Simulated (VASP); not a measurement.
# NbRu3 (Pm-3m) in VASP: a series of runs

The runs below take NbRu3 through single point, relaxation of volume and atoms at fixed shape, with r2SCAN.

All numbers are computed with VASP 6.6.1; they aren't measurements. Logs are shortened: lines on timing, memory, paths and dates and some standing lists are left out, and cuts for length are marked.

## Step 1: The cell of the first run

Symmetry: Pm-3m, No. 221, cubic system. The conventional cell has a = 3.874 Å, b = 3.874 Å, c = 3.874 Å, α = 90.00°, β = 90.00°, γ = 90.00°. Within 3.6 Å of Nb (site symmetry m-3m) lie 12 Ru at 2.74 Å. Ru (site symmetry 4/mmm) has 4 Nb at 2.74 Å and 8 Ru at 2.74 Å within 3.6 Å.

## Step 2: Single point, r2SCAN

Input file POSCAR:

```
NbRu3
1.0
    3.8735484818      0.0000000000      0.0000000000
    0.0000000000      3.8735484818      0.0000000000
    0.0000000000      0.0000000000      3.8735484818
Nb Ru
1 3
Direct
    0.0000000000      0.0000000000      0.0000000000
    0.0000000000      0.5000000000      0.5000000000
    0.5000000000      0.0000000000      0.5000000000
    0.5000000000      0.5000000000      0.0000000000
```

Input file INCAR.step1:

```
SYSTEM = NbRu3
PREC = Accurate ; ENCUT = 520
ISMEAR = -1 ; SIGMA = 0.1
LREAL = .False. ; LASPH = .True.
NELM = 60 ; NBANDS = 36
GGA = PE ; ALGO = Normal
EDIFF = 1E-4 ; LWAVE = .True.
LCHARG = .False.
```

Input file INCAR.step2:

```
SYSTEM = NbRu3
PREC = Accurate ; ENCUT = 520
EDIFF = 1E-7 ; ISMEAR = -1
SIGMA = 0.1 ; LREAL = .False.
LASPH = .True. ; NELM = 60
ALGO = Normal ; ISIF = 2
LWAVE = .False. ; LCHARG = .True.
METAGGA = R2SCAN ; LMIXTAU = .True.
LELF = .True. ; LVHAR = .True.
NBANDS = 36 ; ISTART = 1
```

Input file KPOINTS:

```
regular mesh
0
Gamma
  5 5 5
  0 0 0
```

Potentials or basis: VASP PAW PBE potentials, release 64 (Nb_sv, Ru_pv).

The run is started by

```sh
> cat potpaw_PBE.64/Nb_sv/POTCAR potpaw_PBE.64/Ru_pv/POTCAR > POTCAR
> cp INCAR.step1 INCAR
> mpirun -np 1 vasp_std > vasp.out
> cp INCAR.step2 INCAR
> mpirun -np 1 vasp_std > vasp.out
```

OUTCAR:

```text
SYSTEM = NbRu3
   PREC = Accurate
   ENCUT = 520
   EDIFF = 1E-7
   ISMEAR = -1
   LREAL = .False.
   LASPH = .True.
   NELM = 60
   ISIF = 2
   METAGGA = R2SCAN
   ISTART = 1

 ion  position               nearest neighbor table
   1  0.000  0.000  0.000-   2 2.74   3 2.74   4 2.74   2 2.74   3 2.74   2 2.74   4 2.74   2 2.74
                             3 2.74   4 2.74   3 2.74   4 2.74
   2  0.000  0.500  0.500-   1 2.74   3 2.74   4 2.74   1 2.74   4 2.74   1 2.74   3 2.74   1 2.74
                             3 2.74   4 2.74   4 2.74   3 2.74
   3  0.500  0.000  0.500-   1 2.74   2 2.74   4 2.74   1 2.74   4 2.74   2 2.74   4 2.74   4 2.74
                             1 2.74   2 2.74   1 2.74   2 2.74
   4  0.500  0.500  0.000-   1 2.74   2 2.74   3 2.74   2 2.74   3 2.74   1 2.74   3 2.74   3 2.74
                             1 2.74   2 2.74   2 2.74   1 2.74

  LATTYP: Found a simple cubic cell.
 ALAT       =     3.8735484818

  Lattice vectors:

 A1 = (   3.8735484818,   0.0000000000,   0.0000000000)
 A2 = (   0.0000000000,   3.8735484818,   0.0000000000)
 A3 = (   0.0000000000,   0.0000000000,   3.8735484818)

Analysis of symmetry for initial positions (statically):
=====================================================================
 Subroutine PRICEL returns:
 Original cell was already a primitive cell.

 Routine SETGRP: Setting up the symmetry group for a
 simple cubic supercell.

 Subroutine GETGRP returns: Found 48 space group operations
 (whereof 48 operations were pure point group operations)
 out of a pool of 48 trial point group operations.

The static configuration has the point symmetry O_h .

Analysis of symmetry for dynamics (positions and initial velocities):
=====================================================================
 Subroutine PRICEL returns:
 Original cell was already a primitive cell.

 Routine SETGRP: Setting up the symmetry group for a
 simple cubic supercell.

 Subroutine GETGRP returns: Found 48 space group operations
 (whereof 48 operations were pure point group operations)
 out of a pool of 48 trial point group operations.

The dynamic configuration has the point symmetry O_h .

 Subroutine INISYM returns: Found 48 space group operations
 (whereof 48 operations are pure point group operations),
 and found     1 'primitive' translations

----------------------------------------------------------------------------------------

                                     Primitive cell

  volume of cell :      58.1202

  direct lattice vectors                    reciprocal lattice vectors
     3.873548482  0.000000000  0.000000000     0.258161220  0.000000000  0.000000000
     0.000000000  3.873548482  0.000000000     0.000000000  0.258161220  0.000000000
     0.000000000  0.000000000  3.873548482     0.000000000  0.000000000  0.258161220

  length of vectors
     3.873548482  3.873548482  3.873548482     0.258161220  0.258161220  0.258161220

  position of ions in fractional coordinates (direct lattice)
     0.000000000  0.000000000  0.000000000
     0.000000000  0.500000000  0.500000000
     0.500000000  0.000000000  0.500000000
     0.500000000  0.500000000  0.000000000

  ion indices of the primitive-cell ions
   primitive index   ion index
                 1           1
                 2           2
                 3           3
                 4           4

----------------------------------------------------------------------------------------

 KPOINTS: regular mesh

Automatic generation of k-mesh.
 Grid dimensions read from file:
 generate k-points for:    5    5    5

 Generating k-lattice:

  Cartesian coordinates                     Fractional coordinates (reciprocal lattice)
     0.051632244  0.000000000  0.000000000     0.200000000  0.000000000  0.000000000
     0.000000000  0.051632244  0.000000000     0.000000000  0.200000000  0.000000000
     0.000000000  0.000000000  0.051632244     0.000000000  0.000000000  0.200000000

  Length of vectors
     0.051632244  0.051632244  0.051632244

  Shift w.r.t. Gamma in fractional coordinates (k-lattice)
     0.000000000  0.000000000  0.000000000

 Subroutine IBZKPT returns following result:
 ===========================================

 Found     10 irreducible k-points:

 Following reciprocal coordinates:
            Coordinates               Weight
  0.000000  0.000000  0.000000      1.000000
  0.200000  0.000000  0.000000      6.000000
  0.400000  0.000000  0.000000      6.000000
  0.200000  0.200000  0.000000     12.000000
  0.400000  0.200000  0.000000     24.000000
  0.400000  0.400000  0.000000     12.000000
  0.200000  0.200000  0.200000      8.000000
  0.400000  0.200000  0.200000     24.000000
  0.400000  0.400000  0.200000     24.000000
  0.400000  0.400000  0.400000      8.000000
   k-points           NKPTS =     10   k-points in BZ     NKDIM =     10   number of bands    NBANDS=     36
   number of dos      NEDOS =    301   number of ions     NIONS =      4
   total plane-waves  NPLWV =  27000
   dimension x,y,z NGX =    30 NGY =   30 NGZ =   30
   dimension x,y,z NGXF=    60 NGYF=   60 NGZF=   60
   ions per type =               1   3
   NGX,Y,Z   is equivalent  to a cutoff of  12.88, 12.88, 12.88 a.u.
   NGXF,Y,Z  is equivalent  to a cutoff of  25.75, 25.75, 25.75 a.u.
 SYSTEM =  NbRu3
   PREC   = accura    normal or accurate (medium, high low for compatibility)
   ISTART =      1    job   : 0-new  1-cont  2-samecut
   ICHARG =      0    charge: 1-file 2-atom 10-const
   ISPIN  =      1    spin polarized calculation?
   LNONCOLLINEAR =      F non collinear calculations
   LSORBIT =      F    spin-orbit coupling
   LASPH  =      T    aspherical Exc in radial PAW
   ENCUT  =  520.0 eV  38.22 Ry    6.18 a.u.   7.20  7.20  7.20*2*pi/ulx,y,z
   NELM   =     60;   NELMIN=  2; NELMDL=  0     # of ELM steps
   EDIFF  = 0.1E-06   stopping-criterion for ELM
   LREAL  =      F    real-space projection
   EDIFFG = 0.1E-05   stopping-criterion for IOM
   NSW    =      0    number of steps for IOM
   IBRION =     -1    ionic relax: 0-MD 1-quasi-New 2-CG
   NFREE  =      0    steps in history (QN), initial steepest desc. (CG)
   ISIF   =      2    stress and relaxation
   ISYM   =      2    0-nonsym 1-usesym 2-fastsym
   POTIM  = 0.5000    time-step for ionic-motion
   TEBEG  =    0.0;   TEEND  =   0.0 temperature during run
   PSTRESS=    0.0 pullay stress
   NELECT =      55.0000    total number of electrons
   NUPDOWN=      -1.0000    fix difference up-down
   EMIN   =  10.00;   EMAX   =-10.00  energy-range for DOS
   EFERMI =   0.00;   METHOD = LEGACY
   ISMEAR =    -1;   SIGMA  =   0.10  broadening in eV -4-tet -1-fermi 0-gaus
   EFERMI_NEDOS =   21; number of points for ismear=-14 and -15
   IALGO  =     38    algorithm
   IMIX   =      4    mixing-type and parameters
     AMIX     =   0.40;   BMIX     =  1.00
     AMIX_MAG =   1.60;   BMIX_MAG =  1.00
  volume/ion in A,a.u.               =      14.53        98.05
  Fermi-wavevector in a.u.,A,eV,Ry     =   1.607262  3.037285 35.147819  2.583292
  Thomas-Fermi vector in A             =   2.703319
   LORBIT       =      0    0 simple, 1 ext, 2 COOP (PROOUT), +10 PAW based schemes
   METAGGA = R2SCAN    functional components
   LHFCALC =     F    Hartree Fock is set to
   AEXX    =    0.0000 exact exchange contribution
   IVDW    =     0    specifies the selected vdW correction
   LEPSILON=     F    determine dielectric tensor
   LRPA    =     F    only Hartree local field effects (RPA)
 non-spin polarized calculation
  energy-cutoff  :      520.00
  volume of cell :       58.12
 maximum number of plane-waves:      1574
 NGX is ok and might be reduce to    30
   NGX = 15   NGY = 15   NGZ = 15

 number of electron      55.0000015 magnetization

 Free energy of the ion-electron system (eV)
  ---------------------------------------------------
  ext. energy  EPLUGINS =         0.00000000
  ---------------------------------------------------
  free energy    TOTEN  =      -101.76629501 eV

  energy without entropy =     -101.60002776  energy(sigma->0) =     -101.68316139

 E-fermi :  12.2268     XC(G=0): -14.9292

 val. band max:       12.1678214956   @ k =   0.4000   0.0000   0.0000
 cond. band min:      12.2420034221   @ k =   0.2000   0.0000   0.0000
 fundamental gap:      0.0741819266
 Fermi energy:        12.2268389218

 k-point     1 :       0.0000    0.0000    0.0000
  band No.  band energies     occupation
      1     -44.4442      2.00000
      2     -31.9090      2.00000
      3     -31.9090      2.00000
      4     -31.9090      2.00000
      5     -31.5046      2.00000
      6     -31.5046      2.00000
[... 28 lines left out ...]
     35      17.0640      0.00000
     36      17.0640      0.00000

 k-point     2 :       0.2000    0.0000    0.0000
  band No.  band energies     occupation
      1     -44.4448      2.00000
      2     -31.8740      2.00000
      3     -31.8740      2.00000
      4     -31.8502      2.00000
      5     -31.5171      2.00000
      6     -31.5171      2.00000
[... 28 lines left out ...]
     35      17.0281      0.00000
     36      19.3328      0.00000

 k-point     3 :       0.4000    0.0000    0.0000
  band No.  band energies     occupation
      1     -44.4459      2.00000
      2     -31.8005      2.00000
      3     -31.8005      2.00000
      4     -31.6960      2.00000
      5     -31.5563      2.00000
      6     -31.5563      2.00000
[... 28 lines left out ...]
     35      16.9817      0.00000
     36      22.2429      0.00000
[... 196 lines left out ...]
 k-point     9 :       0.4000    0.4000    0.2000
  band No.  band energies     occupation
      1     -44.4429      2.00000
      2     -31.9559      2.00000
      3     -31.8175      2.00000
      4     -31.7355      2.00000
      5     -31.7197      2.00000
      6     -31.4975      2.00000
[... 28 lines left out ...]
     35      16.6886      0.00000
     36      18.1904      0.00000

 k-point    10 :       0.4000    0.4000    0.4000
  band No.  band energies     occupation
      1     -44.4401      2.00000
      2     -32.0583      2.00000
      3     -31.8332      2.00000
      4     -31.8332      2.00000
      5     -31.8302      2.00000
      6     -31.3485      2.00000
[... 28 lines left out ...]
     35      16.9472      0.00000
     36      16.9475      0.00000

------------------------ aborting loop because EDIFF is reached ----------------------------------------

  FORCE on cell =-STRESS in cart. coord.  units (eV):
  Direction    XX          YY          ZZ          XY          YZ          ZX
  --------------------------------------------------------------------------------------
  -------------------------------------------------------------------------------------
  Total        0.2823094      0.2823094      0.2823094     -0.0000000     -0.0000000      0.0000000
  in kB        7.7823172      7.7823172      7.7823172     -0.0000000     -0.0000000      0.0000000
  external PRESSURE =       7.7823172 kB  Pullay stress =       0.0000000 kB

 VOLUME and BASIS-vectors are now :
 -----------------------------------------------------------------------------
  energy-cutoff  :      520.00
  volume of cell :       58.12
      direct lattice vectors                 reciprocal lattice vectors
     3.873548482  0.000000000  0.000000000     0.258161220  0.000000000  0.000000000
     0.000000000  3.873548482  0.000000000     0.000000000  0.258161220  0.000000000
     0.000000000  0.000000000  3.873548482     0.000000000  0.000000000  0.258161220

 POSITION                                       TOTAL-FORCE (eV/Angst)
 -----------------------------------------------------------------------------------
      0.00000      0.00000      0.00000         0.000000      0.000000      0.000000
      0.00000      1.93677      1.93677         0.000000      0.000000      0.000000
      1.93677      0.00000      1.93677         0.000000      0.000000      0.000000
      1.93677      1.93677      0.00000         0.000000      0.000000      0.000000
 -----------------------------------------------------------------------------------
    total drift:                                0.000000      0.000000     -0.000000

  FREE ENERGIE OF THE ION-ELECTRON SYSTEM (eV)
  ---------------------------------------------------
  free  energy   TOTEN  =      -101.7662950097 eV

  energy  without entropy=     -101.6000277607  energy(sigma->0) =     -101.68316139
```

It took 71 s on 1 thread of Intel Xeon Platinum 8488C (Sapphire Rapids), shared host; peak memory 0.17 GiB.

What came out:

* Free energy: -101.7663 eV
* Pressure: 0.8 GPa
* Band gap on the k mesh: zero (an odd number of electrons rules out a gap without spin polarisation)

Caveat: the PAW data sets were made with another functional, which shifts forces and pressure a little.

## Step 3: Relaxation of volume and atoms at fixed shape, r2SCAN

This run uses another cell than the first one, of 14.60 Å³/atom.

Input file POSCAR:

```
NbRu3
1.0
    3.8800000000      0.0000000000      0.0000000000
    0.0000000000      3.8800000000      0.0000000000
    0.0000000000      0.0000000000      3.8800000000
Nb Ru
1 3
Direct
    0.0000000000      0.0000000000      0.0000000000
    0.0000000000      0.5000000000      0.5000000000
    0.5000000000      0.0000000000      0.5000000000
    0.5000000000      0.5000000000      0.0000000000
```

Input file INCAR.step1:

```
  ALGO = Normal
  EDIFF = 1E-4
  ENCUT = 600
  GGA = PE
  ISMEAR = -1
  LASPH = True
  LCHARG = False
  LREAL = False
  LWAVE = True
  NELM = 80
  PREC = Accurate
  SIGMA = 0.1
```

Input file INCAR.step2:

```
  ALGO = Normal
  EDIFF = 1E-6
  EDIFFG = -0.03
  ENCUT = 600
  IBRION = 2
  ISIF = 8
  ISMEAR = -1
  ISTART = 1
  LASPH = True
  LCHARG = False
  LMIXTAU = True
  LREAL = False
  LWAVE = False
  METAGGA = R2SCAN
  NELM = 80
  NSW = 50
  PREC = Accurate
  SIGMA = 0.1
```

Input file KPOINTS:

```
k-points
0
Gamma
  5 5 5
```

Potentials or basis: VASP PAW PBE potentials, release 64 (Nb_sv, Ru_pv).

The run is started by

```sh
> cat potpaw_PBE.64/Nb_sv/POTCAR potpaw_PBE.64/Ru_pv/POTCAR > POTCAR
> cp INCAR.step1 INCAR
> mpirun -np 1 vasp_std > vasp.out
> cp INCAR.step2 INCAR
> mpirun -np 1 vasp_std > vasp.out
```

Run time: 2.7 min. Hardware: 1 thread of Intel Xeon Platinum 8488C (Sapphire Rapids), shared host; peak memory 0.2 GiB.

Results (log left out):

```
Free energy                           : -101.7613 eV
Relaxed volume                        : 14.57 Å³/atom
Relaxed cell                          : a = 3.877 Å, b = 3.877 Å, c = 3.877 Å, α = 90.00°, β = 90.00°, γ = 90.00°
Space group after relaxing (to 0.1 Å) : Pm-3m (No. 221)
Energy gained by relaxing             : 0.1 meV/atom
Ionic steps                           : 3
Pressure after relaxing               : 0.0 GPa
Band gap on the k mesh                : zero (an odd number of electrons rules out a gap without spin polarisation)
```

Step by step:
| step | energy change (eV) | largest force (eV/Å) | pressure (GPa) | volume (Å³) |
| --- | --- | --- | --- | --- |
| 1 | 0.0000 | 0.0000 | -0.64 | 58.41 |
| 2 | 0.0017 | 0.0000 | 1.79 | 57.92 |
| 3 | -0.0003 | 0.0000 | 0.02 | 58.28 |

Final structure:
```cif
data_structure
_symmetry_space_group_name_H-M 'P 1'
_symmetry_Int_Tables_number 1
_cell_length_a 3.8771
_cell_length_b 3.8771
_cell_length_c 3.8771
_cell_angle_alpha 90.000
_cell_angle_beta 90.000
_cell_angle_gamma 90.000
_cell_volume 58.28
loop_
_atom_site_label
_atom_site_type_symbol
_atom_site_fract_x
_atom_site_fract_y
_atom_site_fract_z
_atom_site_occupancy
Nb1 Nb 0.00000 0.00000 0.00000 1
Ru1 Ru 0.00000 0.50000 0.50000 1
Ru2 Ru 0.50000 0.00000 0.50000 1
Ru3 Ru 0.50000 0.50000 0.00000 1
```

Levels at points of the mesh, in eV from the Fermi level:
```csv
k point,band 25,band 26,band 27,band 28,band 29,band 30
"(0.00, 0.00, 0.00)",0.48,1.87,2.41,2.41,2.41,3.80
```

Caveat: the PAW data sets were made with another functional, which shifts forces and pressure a little.

The gap in the log of VASP goes by the Fermi energy; the results here count the filled bands.